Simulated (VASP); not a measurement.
# ZnPt (P4/mmm) in VASP: notebook

ZnPt is run at these levels: PBEsol; tasks: single point.

Program: VASP 6.6.1. These are calculated values, not measurements. Logs are shortened: lines on timing, memory, paths and dates and some standing lists are left out, and cuts for length are marked.

## (1) The cell of the first run

The structure is tetragonal, space group P4/mmm (No. 123). The conventional cell has a = 2.531 Å, b = 2.531 Å, c = 3.103 Å, α = 90.00°, β = 90.00°, γ = 90.00°. Within 3.2 Å of Zn (site symmetry 4/mmm) lie 8 Pt at 2.37 Å and 6 Zn at 2.53 to 3.10 Å. Pt (site symmetry 4/mmm) has 8 Zn at 2.37 Å and 6 Pt at 2.53 to 3.10 Å within 3.2 Å.

## (2) Single point, PBEsol (9.94 Å³/atom)

File INCAR:

```
SYSTEM = ZnPt
  PREC = Accurate
  ENCUT = 520
  EDIFF = 1E-7
  ISMEAR = -1
  SIGMA = 0.05
  LREAL = .FALSE.
  LASPH = .TRUE.
  NELM = 80
  ALGO = Normal
  ISIF = 2
  LWAVE = .FALSE.
  LCHARG = .FALSE.
  GGA = PS
  NBANDS = 18
```

File KPOINTS:

```
Automatic mesh
0
G
  13 13 10
  0 0 0
```

File POSCAR:

```
ZnPt
1.0
    2.5312926353      0.0000000000      0.0000000000
    0.0000000000      2.5312926353      0.0000000000
    0.0000000000      0.0000000000      3.1028381413
Zn Pt
1 1
Direct
    0.5000000000      0.5000000000      0.5000000000
    0.0000000000      0.0000000000      0.0000000000
```

Potentials or basis: VASP PAW PBE potentials, release 64 (Zn, Pt).

Run with:

```console
$ cat potpaw_PBE.64/Zn/POTCAR potpaw_PBE.64/Pt/POTCAR > POTCAR
$ mpirun -np 1 vasp_std > vasp.out
```

OUTCAR:

```text
SYSTEM = ZnPt
   PREC = Accurate
   ENCUT = 520
   EDIFF = 1E-7
   ISMEAR = -1
   LREAL = .FALSE.
   LASPH = .TRUE.
   NELM = 80
   ISIF = 2
   GGA = PS

 ion  position               nearest neighbor table
   1  0.500  0.500  0.500-   2 2.37   2 2.37   2 2.37   2 2.37   2 2.37   2 2.37   2 2.37   2 2.37

   2  0.000  0.000  0.000-   1 2.37   1 2.37   1 2.37   1 2.37   1 2.37   1 2.37   1 2.37   1 2.37

  LATTYP: Found a simple tetragonal cell.
 ALAT       =     2.5312926353
 C/A-ratio  =     1.2257919523

  Lattice vectors:

 A1 = (   2.5312926353,   0.0000000000,   0.0000000000)
 A2 = (   0.0000000000,   2.5312926353,   0.0000000000)
 A3 = (   0.0000000000,   0.0000000000,   3.1028381413)

Analysis of symmetry for initial positions (statically):
=====================================================================
 Subroutine PRICEL returns:
 Original cell was already a primitive cell.

 Routine SETGRP: Setting up the symmetry group for a
 simple tetragonal supercell.

 Subroutine GETGRP returns: Found 16 space group operations
 (whereof 16 operations were pure point group operations)
 out of a pool of 16 trial point group operations.

The static configuration has the point symmetry D_4h.

Analysis of symmetry for dynamics (positions and initial velocities):
=====================================================================
 Subroutine PRICEL returns:
 Original cell was already a primitive cell.

 Routine SETGRP: Setting up the symmetry group for a
 simple tetragonal supercell.

 Subroutine GETGRP returns: Found 16 space group operations
 (whereof 16 operations were pure point group operations)
 out of a pool of 16 trial point group operations.

The dynamic configuration has the point symmetry D_4h.

 Subroutine INISYM returns: Found 16 space group operations
 (whereof 16 operations are pure point group operations),
 and found     1 'primitive' translations

----------------------------------------------------------------------------------------

                                     Primitive cell

  volume of cell :      19.8813

  direct lattice vectors                    reciprocal lattice vectors
     2.531292635  0.000000000  0.000000000     0.395055074  0.000000000  0.000000000
     0.000000000  2.531292635  0.000000000     0.000000000  0.395055074  0.000000000
     0.000000000  0.000000000  3.102838141     0.000000000  0.000000000  0.322285583

  length of vectors
     2.531292635  2.531292635  3.102838141     0.395055074  0.395055074  0.322285583

  position of ions in fractional coordinates (direct lattice)
     0.500000000  0.500000000  0.500000000
     0.000000000  0.000000000  0.000000000

  ion indices of the primitive-cell ions
   primitive index   ion index
                 1           1
                 2           2

----------------------------------------------------------------------------------------

 KPOINTS: Automatic mesh

Automatic generation of k-mesh.
 Grid dimensions read from file:
 generate k-points for:   13   13   10

 Generating k-lattice:

  Cartesian coordinates                     Fractional coordinates (reciprocal lattice)
     0.030388852  0.000000000  0.000000000     0.076923077  0.000000000  0.000000000
     0.000000000  0.030388852  0.000000000     0.000000000  0.076923077  0.000000000
     0.000000000  0.000000000  0.032228558     0.000000000  0.000000000  0.100000000

  Length of vectors
     0.030388852  0.030388852  0.032228558

  Shift w.r.t. Gamma in fractional coordinates (k-lattice)
     0.000000000  0.000000000  0.000000000

 Subroutine IBZKPT returns following result:
 ===========================================

 Found    168 irreducible k-points:

 Following reciprocal coordinates:
            Coordinates               Weight
  0.000000  0.000000  0.000000      1.000000
  0.076923  0.000000  0.000000      4.000000
  0.153846  0.000000  0.000000      4.000000
  0.230769  0.000000  0.000000      4.000000
  0.307692  0.000000  0.000000      4.000000
  0.384615  0.000000  0.000000      4.000000
[... 16 lines left out ...]
  0.307692  0.307692  0.000000      4.000000
  0.384615  0.307692  0.000000      8.000000
 [... further k-points ...]
   k-points           NKPTS =    168   k-points in BZ     NKDIM =    168   number of bands    NBANDS=     18
   number of dos      NEDOS =    301   number of ions     NIONS =      2
   total plane-waves  NPLWV =   9600
   dimension x,y,z NGX =    20 NGY =   20 NGZ =   24
   dimension x,y,z NGXF=    40 NGYF=   40 NGZF=   48
   ions per type =               1   1
   NGX,Y,Z   is equivalent  to a cutoff of  13.14, 13.14, 12.86 a.u.
   NGXF,Y,Z  is equivalent  to a cutoff of  26.27, 26.27, 25.72 a.u.
 SYSTEM =  ZnPt
   PREC   = accura    normal or accurate (medium, high low for compatibility)
   ISTART =      0    job   : 0-new  1-cont  2-samecut
   ICHARG =      2    charge: 1-file 2-atom 10-const
   ISPIN  =      1    spin polarized calculation?
   LNONCOLLINEAR =      F non collinear calculations
   LSORBIT =      F    spin-orbit coupling
   LASPH  =      T    aspherical Exc in radial PAW
   ENCUT  =  520.0 eV  38.22 Ry    6.18 a.u.   4.71  4.71  5.77*2*pi/ulx,y,z
   NELM   =     80;   NELMIN=  2; NELMDL= -5     # of ELM steps
   EDIFF  = 0.1E-06   stopping-criterion for ELM
   LREAL  =      F    real-space projection
   EDIFFG = 0.1E-05   stopping-criterion for IOM
   NSW    =      0    number of steps for IOM
   IBRION =     -1    ionic relax: 0-MD 1-quasi-New 2-CG
   NFREE  =      0    steps in history (QN), initial steepest desc. (CG)
   ISIF   =      2    stress and relaxation
   ISYM   =      2    0-nonsym 1-usesym 2-fastsym
   POTIM  = 0.5000    time-step for ionic-motion
   TEBEG  =    0.0;   TEEND  =   0.0 temperature during run
   PSTRESS=    0.0 pullay stress
   NELECT =      22.0000    total number of electrons
   NUPDOWN=      -1.0000    fix difference up-down
   EMIN   =  10.00;   EMAX   =-10.00  energy-range for DOS
   EFERMI =   0.00;   METHOD = LEGACY
   ISMEAR =    -1;   SIGMA  =   0.05  broadening in eV -4-tet -1-fermi 0-gaus
   EFERMI_NEDOS =   21; number of points for ismear=-14 and -15
   IALGO  =     38    algorithm
   IMIX   =      4    mixing-type and parameters
     AMIX     =   0.40;   BMIX     =  1.00
     AMIX_MAG =   1.60;   BMIX_MAG =  1.00
  volume/ion in A,a.u.               =       9.94        67.08
  Fermi-wavevector in a.u.,A,eV,Ry     =   1.693302  3.199877 39.011604  2.867272
  Thomas-Fermi vector in A             =   2.774732
   LORBIT       =      0    0 simple, 1 ext, 2 COOP (PROOUT), +10 PAW based schemes
   GGA     = PS    functional components
   LHFCALC =     F    Hartree Fock is set to
   AEXX    =    0.0000 exact exchange contribution
   IVDW    =     0    specifies the selected vdW correction
   LEPSILON=     F    determine dielectric tensor
   LRPA    =     F    only Hartree local field effects (RPA)
 non-spin polarized calculation
  energy-cutoff  :      520.00
  volume of cell :       19.88
 maximum number of plane-waves:       552
 NGX is ok and might be reduce to    20
   NGX =  9   NGY =  9   NGZ = 11

 number of electron      21.9999997 magnetization

 Free energy of the ion-electron system (eV)
  ---------------------------------------------------
  ext. energy  EPLUGINS =         0.00000000
  ---------------------------------------------------
  free energy    TOTEN  =        -6.67480011 eV

  energy without entropy =       -6.67216195  energy(sigma->0) =       -6.67348103

 E-fermi :  13.4191     XC(G=0): -15.2341

 val. band max:       13.3990003355   @ k =   0.4615   0.1538   0.5000
 cond. band min:      13.5044133930   @ k =   0.4615   0.4615   0.2000
 fundamental gap:      0.1054130575
 Fermi energy:        13.4191241167

 k-point     1 :       0.0000    0.0000    0.0000
  band No.  band energies     occupation
      1      -1.2929      2.00000
      2       2.2652      2.00000
      3       2.5751      2.00000
      4       4.5939      2.00000
      5       4.5939      2.00000
      6       5.2433      2.00000
[... 10 lines left out ...]
     17      31.6650      0.00000
     18      33.6560      0.00000

 k-point     2 :       0.0769    0.0000    0.0000
  band No.  band energies     occupation
      1      -1.1099      2.00000
      2       2.3604      2.00000
      3       2.6687      2.00000
      4       4.5722      2.00000
      5       4.6220      2.00000
      6       5.2195      2.00000
[... 10 lines left out ...]
     17      31.5215      0.00000
     18      34.1916      0.00000

 k-point     3 :       0.1538    0.0000    0.0000
  band No.  band energies     occupation
      1      -0.5830      2.00000
      2       2.6076      2.00000
      3       2.9467      2.00000
      4       4.5158      2.00000
      5       4.7011      2.00000
      6       5.1548      2.00000
[... 10 lines left out ...]
     17      31.9538      0.00000
     18      36.0119      0.00000

 k-point     4 :       0.2308    0.0000    0.0000
  band No.  band energies     occupation
      1       0.2271      2.00000
      2       2.9464      2.00000
      3       3.3513      2.00000
      4       4.4477      2.00000
      5       4.8163      2.00000
      6       5.0671      2.00000
[... 10 lines left out ...]
     17      32.5272      0.00000
     18      36.7093      0.00000

 k-point     5 :       0.3077    0.0000    0.0000
  band No.  band energies     occupation
      1       1.2278      2.00000
      2       3.3334      2.00000
      3       3.7593      2.00000
      4       4.3957      2.00000
      5       4.9436      2.00000
      6       4.9787      2.00000
[... 10 lines left out ...]
     17      32.0923      0.00000
     18      36.1848      0.00000

 k-point     6 :       0.3846    0.0000    0.0000
  band No.  band energies     occupation
      1       2.2811      2.00000
      2       3.6803      2.00000
      3       4.0730      2.00000
      4       4.3782      2.00000
      5       4.9094      2.00000
      6       5.0536      2.00000
[... 10 lines left out ...]
     17      30.6351      0.00000
     18      33.1052      0.00000

 k-point     7 :       0.4615    0.0000    0.0000
  band No.  band energies     occupation
      1       3.1324      2.00000
      2       3.7934      2.00000
      3       4.2574      2.00000
      4       4.3859      2.00000
      5       4.8721      2.00000
      6       5.1176      2.00000
[... 10 lines left out ...]
     17      30.8321      0.00000
     18      31.4834      0.00000

 k-point     8 :       0.0769    0.0769    0.0000
  band No.  band energies     occupation
      1      -0.9287      2.00000
      2       2.4561      2.00000
      3       2.7576      2.00000
      4       4.5054      2.00000
      5       4.6877      2.00000
      6       5.1937      2.00000
[... 10 lines left out ...]
     17      32.0712      0.00000
     18      33.8626      0.00000
[... 229 lines left out ...]
     17      33.3288      0.00000
     18      33.5338      0.00000

 k-point    20 :       0.3077    0.2308    0.0000
  band No.  band energies     occupation
      1       2.1057      2.00000
      2       3.3565      2.00000
      3       3.7167      2.00000
      4       4.3298      2.00000
      5       4.4166      2.00000
      6       5.1331      2.00000
[... 10 lines left out ...]
     17      31.7188      0.00000
     18      32.6240      0.00000

 k-point    21 :       0.3846    0.2308    0.0000
  band No.  band energies     occupation
      1       2.6115      2.00000
      2       3.3042      2.00000
      3       3.6380      2.00000
      4       4.0961      2.00000
      5       4.5575      2.00000
      6       5.5889      2.00000
[... 10 lines left out ...]
     17      29.8492      0.00000
     18      32.2050      0.00000

 k-point    22 :       0.4615    0.2308    0.0000
  band No.  band energies     occupation
      1       2.9417      2.00000
      2       3.1661      2.00000
      3       3.6724      2.00000
      4       3.8302      2.00000
      5       4.6556      2.00000
      6       6.2107      2.00000
[... 10 lines left out ...]
     17      28.5975      0.00000
     18      32.0463      0.00000

 k-point    23 :       0.3077    0.3077    0.0000
  band No.  band energies     occupation
      1       2.3640      2.00000
      2       3.1480      2.00000
      3       3.4822      2.00000
      4       4.0424      2.00000
      5       4.7362      2.00000
      6       5.5542      2.00000
[... 10 lines left out ...]
     17      30.8174      0.00000
     18      31.2585      0.00000

 k-point    24 :       0.3846    0.3077    0.0000
  band No.  band energies     occupation
      1       2.4740      2.00000
      2       2.9334      2.00000
      3       3.3426      2.00000
      4       3.6972      2.00000
      5       5.0246      2.00000
      6       6.1711      2.00000
[... 10 lines left out ...]
     17      30.3869      0.00000
     18      30.5580      0.00000

 [... further k-points ...]

------------------------ aborting loop because EDIFF is reached ----------------------------------------

  FORCE on cell =-STRESS in cart. coord.  units (eV):
  Direction    XX          YY          ZZ          XY          YZ          ZX
  --------------------------------------------------------------------------------------
  -------------------------------------------------------------------------------------
  Total       21.1192926     21.1192926     20.0754117      0.0000000     -0.0000000      0.0000000
  in kB     1701.9473327   1701.9473327   1617.8237646      0.0000000     -0.0000000      0.0000000
  external PRESSURE =    1673.9061434 kB  Pullay stress =       0.0000000 kB

 VOLUME and BASIS-vectors are now :
 -----------------------------------------------------------------------------
  energy-cutoff  :      520.00
  volume of cell :       19.88
      direct lattice vectors                 reciprocal lattice vectors
     2.531292635  0.000000000  0.000000000     0.395055074  0.000000000  0.000000000
     0.000000000  2.531292635  0.000000000     0.000000000  0.395055074  0.000000000
     0.000000000  0.000000000  3.102838141     0.000000000  0.000000000  0.322285583

 POSITION                                       TOTAL-FORCE (eV/Angst)
 -----------------------------------------------------------------------------------
      1.26565      1.26565      1.55142         0.000000      0.000000      0.000000
      0.00000      0.00000      0.00000         0.000000      0.000000      0.000000
 -----------------------------------------------------------------------------------
    total drift:                               -0.000000      0.000000      0.000000

  FREE ENERGIE OF THE ION-ELECTRON SYSTEM (eV)
  ---------------------------------------------------
  free  energy   TOTEN  =        -6.6748001097 eV

  energy  without entropy=       -6.6721619520  energy(sigma->0) =       -6.67348103
```

Run time: 69 s. Hardware: 1 thread of Intel Xeon 8259CL, shared host; peak memory 0.18 GiB.

Results:

```yaml
Free_energy: -6.6748 eV
Pressure: 167.4 GPa
Band_gap_on_the_k_mesh: zero (bands 11 and 12 overlap by 6.40 eV)
```

Stress tensor (GPa, compression positive):
```
170.19   0.00   0.00
  0.00 170.19   0.00
  0.00   0.00 161.78
```

Levels at points of the mesh, in eV from the Fermi level:
```
           k point  band 8  band 9  band 10  band 11  band 12  band 13  band 14  band 15
(0.00, 0.00, 0.00)   -5.63   -2.02    -2.02    -1.20     2.02     9.50     9.50    13.34
(0.00, 0.00, 0.50)   -7.54   -3.99    -3.99    -2.99    -1.42    13.08    15.07    16.78
```

Caveat: the cell stands under pressure; the PAW data sets were made with another functional, which shifts forces and pressure a little; spin-orbit coupling is left out, which moves the levels of the heavy elements.

## (3) Single point, PBEsol (10.65 Å³/atom)

This run uses another cell than the first one, of 10.65 Å³/atom.

File INCAR:

```
SYSTEM = ZnPt
PREC = Accurate ; ENCUT = 520
EDIFF = 1E-6 ; ISMEAR = -1
SIGMA = 0.05 ; LREAL = .False.
LASPH = .True. ; NELM = 60
ALGO = Normal ; ISIF = 2
LWAVE = .False. ; LCHARG = .False.
GGA = PS ; NBANDS = 18
```

File KPOINTS:

```
Automatic mesh
0
Gamma
  13 13 10
  0 0 0
```

File POSCAR:

```
ZnPt
1.0
    2.5901809008      0.0000000000      0.0000000000
    0.0000000000      2.5901809008      0.0000000000
    0.0000000000      0.0000000000      3.1750229032
Zn Pt
1 1
Direct
    0.5000000000      0.5000000000      0.5000000000
    0.0000000000      0.0000000000      0.0000000000
```

Potentials or basis: VASP PAW PBE potentials, release 64 (Zn, Pt).

Run with:

```console
$ cat potpaw_PBE.64/Zn/POTCAR potpaw_PBE.64/Pt/POTCAR > POTCAR
$ mpirun -np 1 vasp_std > vasp.out
```

Run time: 67 s. Hardware: 1 thread of Intel Xeon 8259CL, shared host; peak memory 0.19 GiB.

The run converged. Its results:

| Quantity | Value |
| --- | --- |
| Free energy | -7.9005 eV |
| Pressure | 112.1 GPa |
| Band gap on the k mesh | zero (bands 11 and 12 overlap by 6.05 eV) |

Stress tensor (GPa, compression positive):
```
113.88   0.00   0.00
  0.00 113.88   0.00
  0.00   0.00 108.62
```

Levels at points of the mesh, in eV from the Fermi level:
```tsv
k point	band 8	band 9	band 10	band 11	band 12	band 13	band 14	band 15
(0.00, 0.00, 0.00)	-5.28	-1.92	-1.92	-1.16	2.10	9.29	9.29	12.42
(0.00, 0.00, 0.50)	-7.17	-3.63	-3.63	-2.75	-1.33	12.99	14.97	16.27
```

Caveat: the cell stands under pressure; the PAW data sets were made with another functional, which shifts forces and pressure a little; spin-orbit coupling is left out, which moves the levels of the heavy elements.

## (4) Single point, PBEsol

This run uses another cell than the first one, of 14.20 Å³/atom.

File INCAR:

```
SYSTEM = ZnPt
ALGO     = Normal         ! electronic algorithm
EDIFF    = 1E-6           ! SCF threshold, eV
ENCUT    = 520            ! plane-wave cutoff, eV
GGA      = PS             ! functional
ISIF     = 2              ! what is computed and relaxed
ISMEAR   = -1             ! smearing method
LASPH    = .TRUE.         ! aspherical terms in the spheres
LCHARG   = .FALSE.        ! write CHGCAR
LREAL    = .FALSE.        ! projectors in reciprocal space
LWAVE    = .FALSE.        ! write WAVECAR
NBANDS   = 18             ! bands
NELM     = 100            ! most SCF steps
PREC     = Accurate       ! precision mode
SIGMA    = 0.05           ! smearing width, eV
```

File KPOINTS:

```
k-points
0
G
  13 13 10
  0 0 0
```

File POSCAR:

```
ZnPt
1.0
    2.8508629653      0.0000000000      0.0000000000
    0.0000000000      2.8508629653      0.0000000000
    0.0000000000      0.0000000000      3.4945648800
Zn Pt
1 1
Direct
    0.5000000000      0.5000000000      0.5000000000
    0.0000000000      0.0000000000      0.0000000000
```

Run with:

```console
$ cat potpaw_PBE.64/Zn/POTCAR potpaw_PBE.64/Pt/POTCAR > POTCAR
$ mpirun -np 1 vasp_std > vasp.out
```

It took 92 s on 1 thread of Intel Xeon 8259CL, shared host; peak memory 0.22 GiB.

Results (log left out):

```
Free energy            : -9.6709 eV
Pressure               : -3.0 GPa
Band gap on the k mesh : zero (bands 11 and 12 overlap by 4.56 eV)
```

Stress tensor (GPa, compression positive):
```
-3.09  0.00  0.00
 0.00 -3.09  0.00
 0.00  0.00 -2.71
```

Levels at points of the mesh, in eV from the Fermi level:
| k point | band 9 | band 10 | band 11 | band 12 | band 13 | band 14 |
| --- | --- | --- | --- | --- | --- | --- |
| (0.00, 0.00, 0.00) | -1.52 | -1.52 | -0.95 | 2.40 | 8.40 | 8.40 |
| (0.00, 0.00, 0.50) | -2.44 | -2.44 | -1.94 | -1.02 | 12.40 | 13.83 |

Caveat: the PAW data sets were made with another functional, which shifts forces and pressure a little; spin-orbit coupling is left out, which moves the levels of the heavy elements.

## (5) The runs side by side

| cell | gap on the mesh (eV) | pressure (GPa) |
| --- | --- | --- |
| a = 2.531, b = 2.531, c = 3.103 Å, 2 atoms | none | 167.4 |
| a = 2.590, b = 2.590, c = 3.175 Å, 2 atoms | none | 112.1 |
| a = 2.851, b = 2.851, c = 3.495 Å, 2 atoms | none | -3.0 |

Alike in all rows: task single point; level PBEsol; potentials or basis VASP PAW PBE potentials, release 64 (Zn, Pt); no spin polarisation; k mesh 13 × 13 × 10; cutoff (eV) 520; smearing fermi-dirac 0.05 eV.

Caveats: the PAW data sets were made with another functional, which shifts forces and pressure a little; spin-orbit coupling is left out, which moves the levels of the heavy elements; the cell stands under pressure (at least some runs).

Absolute energies hang on the potentials; compare differences alone.
